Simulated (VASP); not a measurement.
**VASP 6.6.1 run: BaTe**

INCAR

```
LCHARG = .FALSE.
ISIF = 2
METAGGA = MBJ
NSW = 0
ISMEAR = 1
LWAVE = .FALSE.
ENCUT = 520
NELM = 99
EDIFF = 1E-7
IVDW = 12
IBRION = -1
NBANDS = 15
LASPH = .TRUE.
SIGMA = 0.1
LREAL = .FALSE.
PREC = Accurate
```

KPOINTS

```
KPOINTS created by Atomic Simulation Environment
0
Gamma
6 6 6
0 0 0
```

POSCAR

```
Ba Te
 1.0000000000000000
     0.0000000000000000    3.5323793129999999    3.5323793129999999
     3.5323793129999999    0.0000000000000000    3.5323793129999999
     3.5323793129999999    3.5323793129999999    0.0000000000000000
 Ba  Te
   1   1
Cartesian
  0.0000000000000000  0.0000000000000000  0.0000000000000000
  3.5323793129999999  3.5323793129999999  3.5323793129999999
```

The recommended PBE PAW datasets give the neutral cell 16 valence electrons.

Command

```
mpirun -np 1 vasp_std
```

**Question.** Predict the outcome of this run.

**Answer.** VASP stopped before the first electronic step.

Standard output (part)

```
POSCAR found type information on POSCAR BaTe
 POSCAR found :  2 types and       2 ions
|     EEEEEEE  RRRRRR   RRRRRR   OOOOOOO  RRRRRR      ###     ###     ###     |
|     E        R     R  R     R  O     O  R     R     ###     ###     ###     |
|     E        R     R  R     R  O     O  R     R     ###     ###     ###     |
|     EEEEE    RRRRRR   RRRRRR   O     O  RRRRRR       #       #       #      |
|     E        R    R   R    R   O     O  R    R      ###     ###     ###     |
|     EEEEEEE  R     R  R     R  OOOOOOO  R     R     ###     ###     ###     |
|     Unsupported xc functional, please specify VDW_S6, VDW_S8, VDW_A1        |
|     and VDW_A2 in the INCAR file.                                           |
|       ---->  I REFUSE TO CONTINUE WITH THIS SICK JOB ... BYE!!! <----       |
```

The VASP run behind this (2 atoms in its input) lasted 0.9 s of wall time on one MPI rank of Intel Xeon Platinum 8488C. The host was shared with other jobs.
